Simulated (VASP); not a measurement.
## Which magnetic order does KCeS2 take?

Aim: compare collinear orders of KCeS2. The start is a computed cell from the Materials Project.

Method: PBEsol, DFT+U (Ce f 6 eV), spin-polarised, from parallel moments; plane waves and PAW (K_sv, Ce, S), in VASP 6.6.1.

### Step 1. Set-up

The structure is trigonal, space group R-3m (No. 166). The conventional cell has a = 4.236 Å, b = 4.236 Å, c = 21.975 Å, α = 90.00°, β = 90.00°, γ = 120.00°. K has 6 S at 3.25 Å nearest. Ce has 6 S at 2.88 Å nearest. Nearest to S lie 3 Ce at 2.88 Å and 3 K at 3.25 Å. Farther neighbours and most contacts between anions are not listed.

### Step 2. Magnetic order, 4 atoms

Each run starts from other signs of the moments at the same geometry and cutoff; gentle mixing helps it keep them. Any wave vector in a name is a fraction of the reciprocal vectors of the first cell as typed.

The input, INCAR:

```
SYSTEM = KCeS2
PREC = Accurate
ENCUT = 350
EDIFF = 1E-06
NELM = 150
ISMEAR = -1
SIGMA = 0.02
LREAL = .FALSE.
ALGO = Normal
GGA = PS
NBANDS = 24
ISPIN = 2
MAGMOM = 0 1 0 0
LDAU = .TRUE.
LDAUTYPE = 2
LDAUL = -1 3 -1
LDAUU = 0 6 0
LDAUJ = 0 0 0
LDAUPRINT = 1
LASPH = .TRUE.
LMAXMIX = 6
AMIX = 0.2
BMIX = 1E-04
AMIX_MAG = 0.8
BMIX_MAG = 1E-04
LORBIT = 11
LWAVE = .FALSE.
LCHARG = .TRUE.
KPAR = 4
```

The input, POSCAR:

```
KCeS2
1.0
    2.1179186841      1.2227809224      7.3250765712
   -2.1179186841      1.2227809224      7.3250765712
    0.0000000000     -2.4455618448      7.3250765712
K Ce S
1 1 2
Direct
    0.5000000000      0.5000000000      0.5000000000
    0.0000000000      0.0000000000      0.0000000000
    0.2638819200      0.2638819200      0.2638819200
    0.7361180800      0.7361180800      0.7361180800
```

The input, KPOINTS:

```
Automatic mesh
0
Gamma
6 6 6
0 0 0
```

The projector-augmented-wave data sets are K_sv, Ce and S (PBE family, release 64).

The run is started by

```sh
> mpirun -np 4 vasp_std
```

The log of the run:

```text
[banner, memory and clock lines left out]
running    4 mpi-ranks, on    1 nodes
 distrk:  each k-point on    1 cores,    4 groups
 distr:  one band on    1 cores,    1 groups

 POSCAR found type information on POSCAR K CeS
 POSCAR found :  3 types and       4 ions
|                                                                             |
|               ----> ADVICE to this user running VASP <----                  |
|                                                                             |
|     You enforced a specific xc type in the INCAR file but a different       |
|     [... a line on the potential file left out ...]
|     I HOPE YOU KNOW WHAT YOU ARE DOING!                                     |
|                                                                             |

 LDA part: xc-table for (Slater+PW92), standard interpolation
 POSCAR, INCAR and KPOINTS ok, starting setup
 FFT: planning ... GRIDC
 FFT: planning ... GRID_SOFT
 FFT: planning ... GRID
 WAVECAR not read
 entering main loop
       N       E                     dE             d eps       ncg     rms          rms(c)
DAV:   1     0.280826838026E+03    0.28083E+03   -0.10666E+04  3072   0.101E+03
DAV:   2     0.145490131775E+02   -0.26628E+03   -0.24887E+03  3984   0.262E+02
DAV:   3    -0.206823211894E+02   -0.35231E+02   -0.34695E+02  4104   0.112E+02
DAV:   4    -0.229147470863E+02   -0.22324E+01   -0.22212E+01  5176   0.236E+01
DAV:   5    -0.230359070367E+02   -0.12116E+00   -0.12111E+00  4696   0.564E+00    0.111E+01
DAV:   6    -0.208709352306E+02    0.21650E+01   -0.69681E+00  4360   0.125E+01    0.687E+00
DAV:   7    -0.209969586545E+02   -0.12602E+00   -0.13795E+00  5232   0.512E+00    0.625E+00
DAV:   8    -0.217262535846E+02   -0.72929E+00   -0.49291E+00  4552   0.675E+00    0.530E+00
DAV:   9    -0.224612107182E+02   -0.73496E+00   -0.47785E-01  5168   0.446E+00    0.386E+00
DAV:  10    -0.224943461917E+02   -0.33135E-01   -0.49299E-01  5120   0.546E+00    0.208E+00
DAV:  11    -0.228701311550E+02   -0.37578E+00   -0.90052E-02  5248   0.303E+00    0.941E-01
DAV:  12    -0.228796049088E+02   -0.94738E-02   -0.15981E-02  4792   0.916E-01    0.547E-01
DAV:  13    -0.228735492273E+02    0.60557E-02   -0.29217E-02  4328   0.123E+00    0.221E-01
DAV:  14    -0.228771262234E+02   -0.35770E-02   -0.25821E-03  5032   0.412E-01    0.134E-01
DAV:  15    -0.228779434625E+02   -0.81724E-03   -0.75628E-04  4960   0.177E-01    0.942E-02
DAV:  16    -0.228785321244E+02   -0.58866E-03   -0.47714E-04  5256   0.172E-01    0.516E-02
DAV:  17    -0.228788831087E+02   -0.35098E-03   -0.27213E-04  4808   0.137E-01    0.281E-02
DAV:  18    -0.228789554143E+02   -0.72306E-04   -0.10079E-04  5312   0.717E-02    0.256E-02
DAV:  19    -0.228790232003E+02   -0.67786E-04   -0.47937E-05  4760   0.511E-02    0.227E-02
DAV:  20    -0.228791318863E+02   -0.10869E-03   -0.25860E-04  4824   0.125E-01    0.182E-02
DAV:  21    -0.228791898164E+02   -0.57930E-04   -0.33852E-04  4856   0.137E-01    0.158E-02
DAV:  22    -0.228792294759E+02   -0.39659E-04   -0.10342E-04  4856   0.764E-02    0.897E-03
DAV:  23    -0.228792412319E+02   -0.11756E-04   -0.14633E-05  4384   0.266E-02    0.426E-03
DAV:  24    -0.228792444783E+02   -0.32464E-05   -0.24909E-06  3600   0.136E-02    0.192E-03
DAV:  25    -0.228792450626E+02   -0.58428E-06   -0.75701E-07  3504   0.705E-03
   1 F= -.22879245E+02 E0= -.22879245E+02  d E =-.770508E-11  mag=     1.0000
```

The job ended after 2.2 min (4 MPI ranks of AMD EPYC 7R13 (Zen 3), shared host; peak memory 1.9 GiB; 8.8 min of CPU time).

Lines that name or quote the potential files are left out of all logs, and their timing lines are given in words.

Parts of OUTCAR (step 2):

```text
ion  position               nearest neighbor table
   1  0.500  0.500  0.500-   3 3.25   3 3.25   4 3.25   4 3.25   3 3.25   4 3.25
   2  0.000  0.000  0.000-   4 2.88   4 2.88   3 2.88   3 2.88   4 2.88   3 2.88
   3  0.264  0.264  0.264-   2 2.88   2 2.88   2 2.88   1 3.25   1 3.25   1 3.25
   4  0.736  0.736  0.736-   2 2.88   2 2.88   2 2.88   1 3.25   1 3.25   1 3.25

  LATTYP: Found a trigonal (rhomboedric) cell.
 ALAT       =     7.7225332314
 COS(alpha) =     0.8495718940

 Subroutine GETGRP returns: Found 12 space group operations
 (whereof 12 operations were pure point group operations)

The static configuration has the point symmetry D_3d.

 Found     32 irreducible k-points:

   k-points           NKPTS =     32   k-points in BZ     NKDIM =     32   number of bands    NBANDS=     24

   dimension x,y,z NGX =    48 NGY =   48 NGZ =   48
   dimension x,y,z NGXF=    96 NGYF=   96 NGZF=   96

   ENCUT  =  350.0 eV  25.72 Ry    5.07 a.u.  11.78 11.78 11.78*2*pi/ulx,y,z

   NELECT =      33.0000    total number of electrons

 k-points in reciprocal lattice and weights: Automatic mesh
   0.00000000  0.00000000  0.00000000       0.005
   0.16666667  0.00000000  0.00000000       0.028
   0.33333333  0.00000000 -0.00000000       0.028
   0.50000000 -0.00000000 -0.00000000       0.014
   0.16666667  0.16666667  0.00000000       0.028
   0.33333333  0.16666667 -0.00000000       0.056
   0.50000000  0.16666667 -0.00000000       0.056
  -0.33333333  0.16666667  0.00000000       0.056
  -0.16666667  0.16666667  0.00000000       0.028
[...]
-0.33333333  0.50000000  0.33333333       0.028
   0.50000000  0.50000000  0.50000000       0.005

atom =   2  type =  2  l = 3

 onsite density matrix

spin component  1

  0.4303  0.0000  0.0000  0.4772 -0.0000  0.0000  0.0000
  0.0000  0.0117 -0.0000 -0.0000  0.0028 -0.0000  0.0000
  0.0000 -0.0000  0.0046  0.0000  0.0000  0.0028 -0.0000
  0.4772 -0.0000  0.0000  0.5717  0.0000  0.0000  0.0000
 -0.0000  0.0028  0.0000  0.0000  0.0046 -0.0000  0.0000
  0.0000 -0.0000  0.0028  0.0000 -0.0000  0.0117  0.0000
  0.0000  0.0000 -0.0000  0.0000  0.0000  0.0000  0.0047

spin component  2

  0.0095  0.0000  0.0000 -0.0076 -0.0000 -0.0000  0.0000
  0.0000  0.0101 -0.0000 -0.0000  0.0023 -0.0000  0.0000
  0.0000 -0.0000  0.0042 -0.0000  0.0000  0.0023 -0.0000
 -0.0076 -0.0000 -0.0000  0.0064  0.0000  0.0000  0.0000
 -0.0000  0.0023  0.0000  0.0000  0.0042 -0.0000  0.0000
 -0.0000 -0.0000  0.0023  0.0000 -0.0000  0.0101  0.0000
  0.0000  0.0000 -0.0000  0.0000  0.0000  0.0000  0.0044

 occupancies and eigenvectors

  o =  0.0002  v =  0.0000  0.0000  0.0000  0.0000  0.0000  0.0000  0.0000 -0.6326  0.0000  0.0000 -0.7745 -0.0000  0.0000 -0.0000      0.0000  0.0000  0.0000  0.0000  0.0000  0.0000  0.0000  0.0000  0.0000  0.0000  0.0000  0.0000  0.0000  0.0000
  o =  0.0034  v =  0.0000  0.0000  0.0000  0.0000  0.0000  0.0000  0.0000  0.0000 -0.3300 -0.0000 -0.0000  0.9440  0.0000 -0.0000      0.0000  0.0000  0.0000  0.0000  0.0000  0.0000  0.0000  0.0000  0.0000  0.0000  0.0000  0.0000  0.0000  0.0000
  o =  0.0034  v =  0.0000  0.0000  0.0000  0.0000  0.0000  0.0000  0.0000 -0.0000 -0.0000  0.9440  0.0000  0.0000 -0.3300  0.0000      0.0000  0.0000  0.0000  0.0000  0.0000  0.0000  0.0000  0.0000  0.0000  0.0000  0.0000  0.0000  0.0000  0.0000
  o =  0.0036  v =  0.0000 -0.3315 -0.0000 -0.0000  0.9434  0.0000 -0.0000  0.0000  0.0000  0.0000  0.0000  0.0000  0.0000  0.0000      0.0000  0.0000  0.0000  0.0000  0.0000  0.0000  0.0000  0.0000  0.0000  0.0000  0.0000  0.0000  0.0000  0.0000
  o =  0.0036  v = -0.0000 -0.0000  0.9434  0.0000  0.0000 -0.3315 -0.0000  0.0000  0.0000  0.0000  0.0000  0.0000  0.0000  0.0000      0.0000  0.0000  0.0000  0.0000  0.0000  0.0000  0.0000  0.0000  0.0000  0.0000  0.0000  0.0000  0.0000  0.0000
  o =  0.0044  v =  0.0000  0.0000  0.0000  0.0000  0.0000  0.0000  0.0000  0.0000 -0.0000 -0.0000 -0.0000  0.0000  0.0000  1.0000      0.0000  0.0000  0.0000  0.0000  0.0000  0.0000  0.0000  0.0000  0.0000  0.0000  0.0000  0.0000  0.0000  0.0000
  o =  0.0047  v =  0.0000 -0.0000 -0.0000 -0.0000  0.0000  0.0000  1.0000  0.0000  0.0000  0.0000  0.0000  0.0000  0.0000  0.0000      0.0000  0.0000  0.0000  0.0000  0.0000  0.0000  0.0000  0.0000  0.0000  0.0000  0.0000  0.0000  0.0000  0.0000
  o =  0.0109  v =  0.0000  0.0000  0.0000  0.0000  0.0000  0.0000  0.0000 -0.0000 -0.9440 -0.0000  0.0000 -0.3300 -0.0001 -0.0000      0.0000  0.0000  0.0000  0.0000  0.0000  0.0000  0.0000  0.0000  0.0000  0.0000  0.0000  0.0000  0.0000  0.0000
  o =  0.0109  v =  0.0000  0.0000  0.0000  0.0000  0.0000  0.0000  0.0000  0.0000 -0.0001  0.3300 -0.0000 -0.0000  0.9440 -0.0000      0.0000  0.0000  0.0000  0.0000  0.0000  0.0000  0.0000  0.0000  0.0000  0.0000  0.0000  0.0000  0.0000  0.0000
  o =  0.0127  v =  0.0000  0.9434  0.0000 -0.0000  0.3315  0.0001  0.0000  0.0000  0.0000  0.0000  0.0000  0.0000  0.0000  0.0000      0.0000  0.0000  0.0000  0.0000  0.0000  0.0000  0.0000  0.0000  0.0000  0.0000  0.0000  0.0000  0.0000  0.0000
  o =  0.0127  v =  0.0000 -0.0001  0.3315 -0.0000 -0.0000  0.9434 -0.0000  0.0000  0.0000  0.0000  0.0000  0.0000  0.0000  0.0000      0.0000  0.0000  0.0000  0.0000  0.0000  0.0000  0.0000  0.0000  0.0000  0.0000  0.0000  0.0000  0.0000  0.0000
  o =  0.0157  v =  0.0000  0.0000  0.0000  0.0000  0.0000  0.0000  0.0000 -0.7745 -0.0000  0.0000  0.6326  0.0000  0.0000  0.0000      0.0000  0.0000  0.0000  0.0000  0.0000  0.0000  0.0000  0.0000  0.0000  0.0000  0.0000  0.0000  0.0000  0.0000
  o =  0.0186  v = -0.7572  0.0000  0.0000  0.6532  0.0000  0.0000  0.0000  0.0000  0.0000  0.0000  0.0000  0.0000  0.0000  0.0000      0.0000  0.0000  0.0000  0.0000  0.0000  0.0000  0.0000  0.0000  0.0000  0.0000  0.0000  0.0000  0.0000  0.0000
  o =  0.9834  v = -0.6532 -0.0000 -0.0000 -0.7572  0.0000 -0.0000 -0.0000  0.0000  0.0000  0.0000  0.0000  0.0000  0.0000  0.0000      0.0000  0.0000  0.0000  0.0000  0.0000  0.0000  0.0000  0.0000  0.0000  0.0000  0.0000  0.0000  0.0000  0.0000

 average (electrostatic) potential at core
       1 -33.5431       2 -79.7999       3 -87.1868       4 -87.1868

 E-fermi :   2.5931

 spin component 1
 k-point     1 :       0.0000    0.0000    0.0000
  band No.  band energies     occupation
    ...
     13       0.5972      1.00000
     14       1.0838      1.00000
     15       1.9617      1.00000
     16       2.1580      1.00000
     17       2.1580      1.00000
     18       5.5839      0.00000
     19       5.5839      0.00000
     20       5.9810      0.00000
     21       6.0966      0.00000
     22       7.1971      0.00000
    ...

 k-point     2 :       0.1667    0.0000    0.0000
  band No.  band energies     occupation
    ...
     13       0.7140      1.00000
     14       1.1142      1.00000
     15       1.4074      1.00000
     16       1.9585      1.00000
     17       2.0255      1.00000
     18       5.3997      0.00000
     19       5.9855      0.00000
     20       6.2438      0.00000
     21       6.6057      0.00000
     22       6.8927      0.00000
    ...

 k-point     3 :       0.3333    0.0000   -0.0000
  band No.  band energies     occupation
    ...
     13       0.8566      1.00000
     14       0.9786      1.00000
     15       1.1756      1.00000
     16       1.7544      1.00000
     17       1.7848      1.00000
     18       5.0762      0.00000
     19       6.4941      0.00000
     20       6.6489      0.00000
     21       6.6847      0.00000
     22       7.1638      0.00000
    ...

 k-point     4 :       0.5000   -0.0000   -0.0000
  band No.  band energies     occupation
    ...
     13       0.9179      1.00000
     14       0.9369      1.00000
     15       1.1744      1.00000
     16       1.4939      1.00000
     17       1.7487      1.00000
     18       4.9321      0.00000
     19       6.6643      0.00000
     20       6.8128      0.00000
     21       7.0121      0.00000
     22       7.1793      0.00000
    ...

 k-point     5 :       0.1667    0.1667    0.0000
  band No.  band energies     occupation
    ...
     13       0.7348      1.00000
     14       1.1155      1.00000
     15       1.3804      1.00000
     16       1.9203      1.00000
     17       1.9959      1.00000
     18       5.4077      0.00000
     19       5.9590      0.00000
     20       6.2021      0.00000
     21       6.8038      0.00000
     22       6.8520      0.00000
    ...

 k-point     6 :       0.3333    0.1667   -0.0000
  band No.  band energies     occupation
    ...
     13       0.6710      1.00000
     14       1.1391      1.00000
     15       1.1935      1.00000
     16       1.5005      1.00000
     17       1.9531      1.00000
     18       5.5676      0.00000
     19       5.7191      0.00000
     20       6.6704      0.00000
     21       6.8009      0.00000
     22       7.0663      0.00000
    ...

  Total       -0.5670841     -0.5670841     -0.5230922      0.0000000     -0.0000000      0.0000000
  in kB       -7.9824588     -7.9824588     -7.3632145      0.0000000     -0.0000000      0.0000000
  external PRESSURE =      -7.7760441 kB  Pullay stress =       0.0000000 kB

  energy-cutoff  :      350.00
  volume of cell :      113.82
      direct lattice vectors                 reciprocal lattice vectors
     2.117918684  1.222780922  7.325076571     0.236080830  0.136301331  0.045505781
    -2.117918684  1.222780922  7.325076571    -0.236080830  0.136301331  0.045505781
     0.000000000 -2.445561845  7.325076571     0.000000000 -0.272602661  0.045505781

 POSITION                                       TOTAL-FORCE (eV/Angst)
 -----------------------------------------------------------------------------------
      0.00000      0.00000     10.98761        -0.000000      0.000000     -0.000000
      0.00000      0.00000      0.00000         0.000000      0.000000     -0.000000
      0.00000      0.00000      5.79887         0.000000     -0.000000     -0.018520
      0.00000      0.00000     16.17636         0.000000     -0.000000      0.018520
 -----------------------------------------------------------------------------------
    total drift:                               -0.000000     -0.000000     -0.000000

  FREE ENERGIE OF THE ION-ELECTRON SYSTEM (eV)
  ---------------------------------------------------
  free  energy   TOTEN  =       -22.8792450626 eV

  energy  without entropy=      -22.8792450626  energy(sigma->0) =      -22.87924506

 total charge
# of ion       s       p       d       f       tot
--------------------------------------------------
    1        1.958   5.566   0.031   0.000   7.555
    2        2.003   5.735   0.654   1.084   9.476
    3        1.319   2.418   0.000   0.000   3.737
    4        1.319   2.418   0.000   0.000   3.737
--------------------------------------------------
tot          6.599  16.136   0.685   1.084  24.504

 magnetization (x)
# of ion       s       p       d       f       tot
--------------------------------------------------
    1       -0.000  -0.000  -0.000   0.000  -0.000
    2       -0.002  -0.005   0.010   0.989   0.992
    3       -0.001  -0.009   0.000   0.000  -0.009
    4       -0.001  -0.009   0.000   0.000  -0.009
--------------------------------------------------
tot         -0.003  -0.023   0.010   0.989   0.973

[... 6 further parts left out ...]
```

The cell holds one magnetic atom, so no antiferromagnetic order fits into it. The gap is read on the k-mesh alone, so it is an upper bound where the band edges lie off the mesh. DFT+U on an f shell has many metastable occupations, and no search among them was made. The PAW data sets were made with PBE, which is usual practice but a small mismatch for other functionals.

This step gave:

| Item | Value |
| --- | --- |
| electronic cycles | 25 |
| electrons | 33 |
| free energy (TOTEN) | -22.88 eV |
| Fermi energy | 2.593 eV |
| moment of the cell, from the last line of the log | 1 μB |
| metallic | no |
| gap on the k-mesh | 2.288 eV |
| least direct gap on the k-mesh | 2.622 eV |

Spin moment in the PAW sphere by atom:

```tsv
atom	spin moment in the PAW sphere (μB)
K1	0.000
Ce2	0.992
S3	-0.009
S4	-0.009
```

Spin density in the ac plane of the conventional cell at fractional y = 0.000, with atoms of K and Ce and S within 0.2 Å of it.

Ten even steps from '_' (-0.03 × 1e-1 e/Å³) to '@' (8.21 × 1e-1 e/Å³), each cell a mean:
```
##--____________________..++
____________________________
____________________________
____________________________
____________________________
____________________________
____________________________
____________________________
____________________________
____________________________
____________________________
____________________________
____________________________
____________________________
____________________________
____________________________
____________________________
____________________________
____________________________
____________________________
____________________________
____________________________
____________________________
@@==..__________________::##
```
Columns run along a (4.2 Å), rows up along c (22.0 Å), edges of the conventional cell, whose origin can differ from the input's. Atoms in or near the plane, at fractional coordinates: K at (0.00, 0.50), Ce at (0.00, 0.00), S at (0.00, 0.26), S at (0.00, 0.74).

Valence density in the ac plane of the conventional cell at fractional y = 0.000, with atoms of K and Ce and S within 0.2 Å of it. It is the smooth field of the valence electrons, not physical close to the nuclei.

Ten steps, logarithmic in the rise over the least value, from '0' (0.0 e/Å³) to '9' (3.4 e/Å³), each cell a mean:
```
88764333334688
43323344433233
00012233221100
00001222210000
22211122211122
66643211124566
57754221235676
55433344333445
11123344432211
00123444432110
43222233222234
99752100013689
98742111113689
22112333322122
00123444432110
22223344432222
66543333333456
57764211235676
66542111123566
21111122211112
00001122210000
00112333322100
55433344433345
88864322235788
```
Columns run along a (4.2 Å), rows up along c (22.0 Å), edges of the conventional cell, whose origin can differ from the input's. Atoms in or near the plane, at fractional coordinates: K at (0.00, 0.50), Ce at (0.00, 0.00), S at (0.00, 0.26), S at (0.00, 0.74).

The largest moment at the end is 0.99 μB, and the moments of the cell sum to 1.00 μB.

(Part 1 of 2 ends here.)

[Lines on the potential files, build, host, timing and source positions are cut from VASP's logs without a mark.]

[Logs are printed without paths, hosts, clocks, repeated set-up lines and the standing remarks that a program may print on its own settings, such as how far it seeks lower states.]

[Hosts, paths, dates, database ids (printed as entryN), source tags and the programs' standing remarks are cut or masked in the printed files.]

[Runs that stopped without an error message from VASP are left out.]

[In band tables of VASP the shares of atoms and orbitals are scaled to a sum of 1 inside the atoms' spheres.]
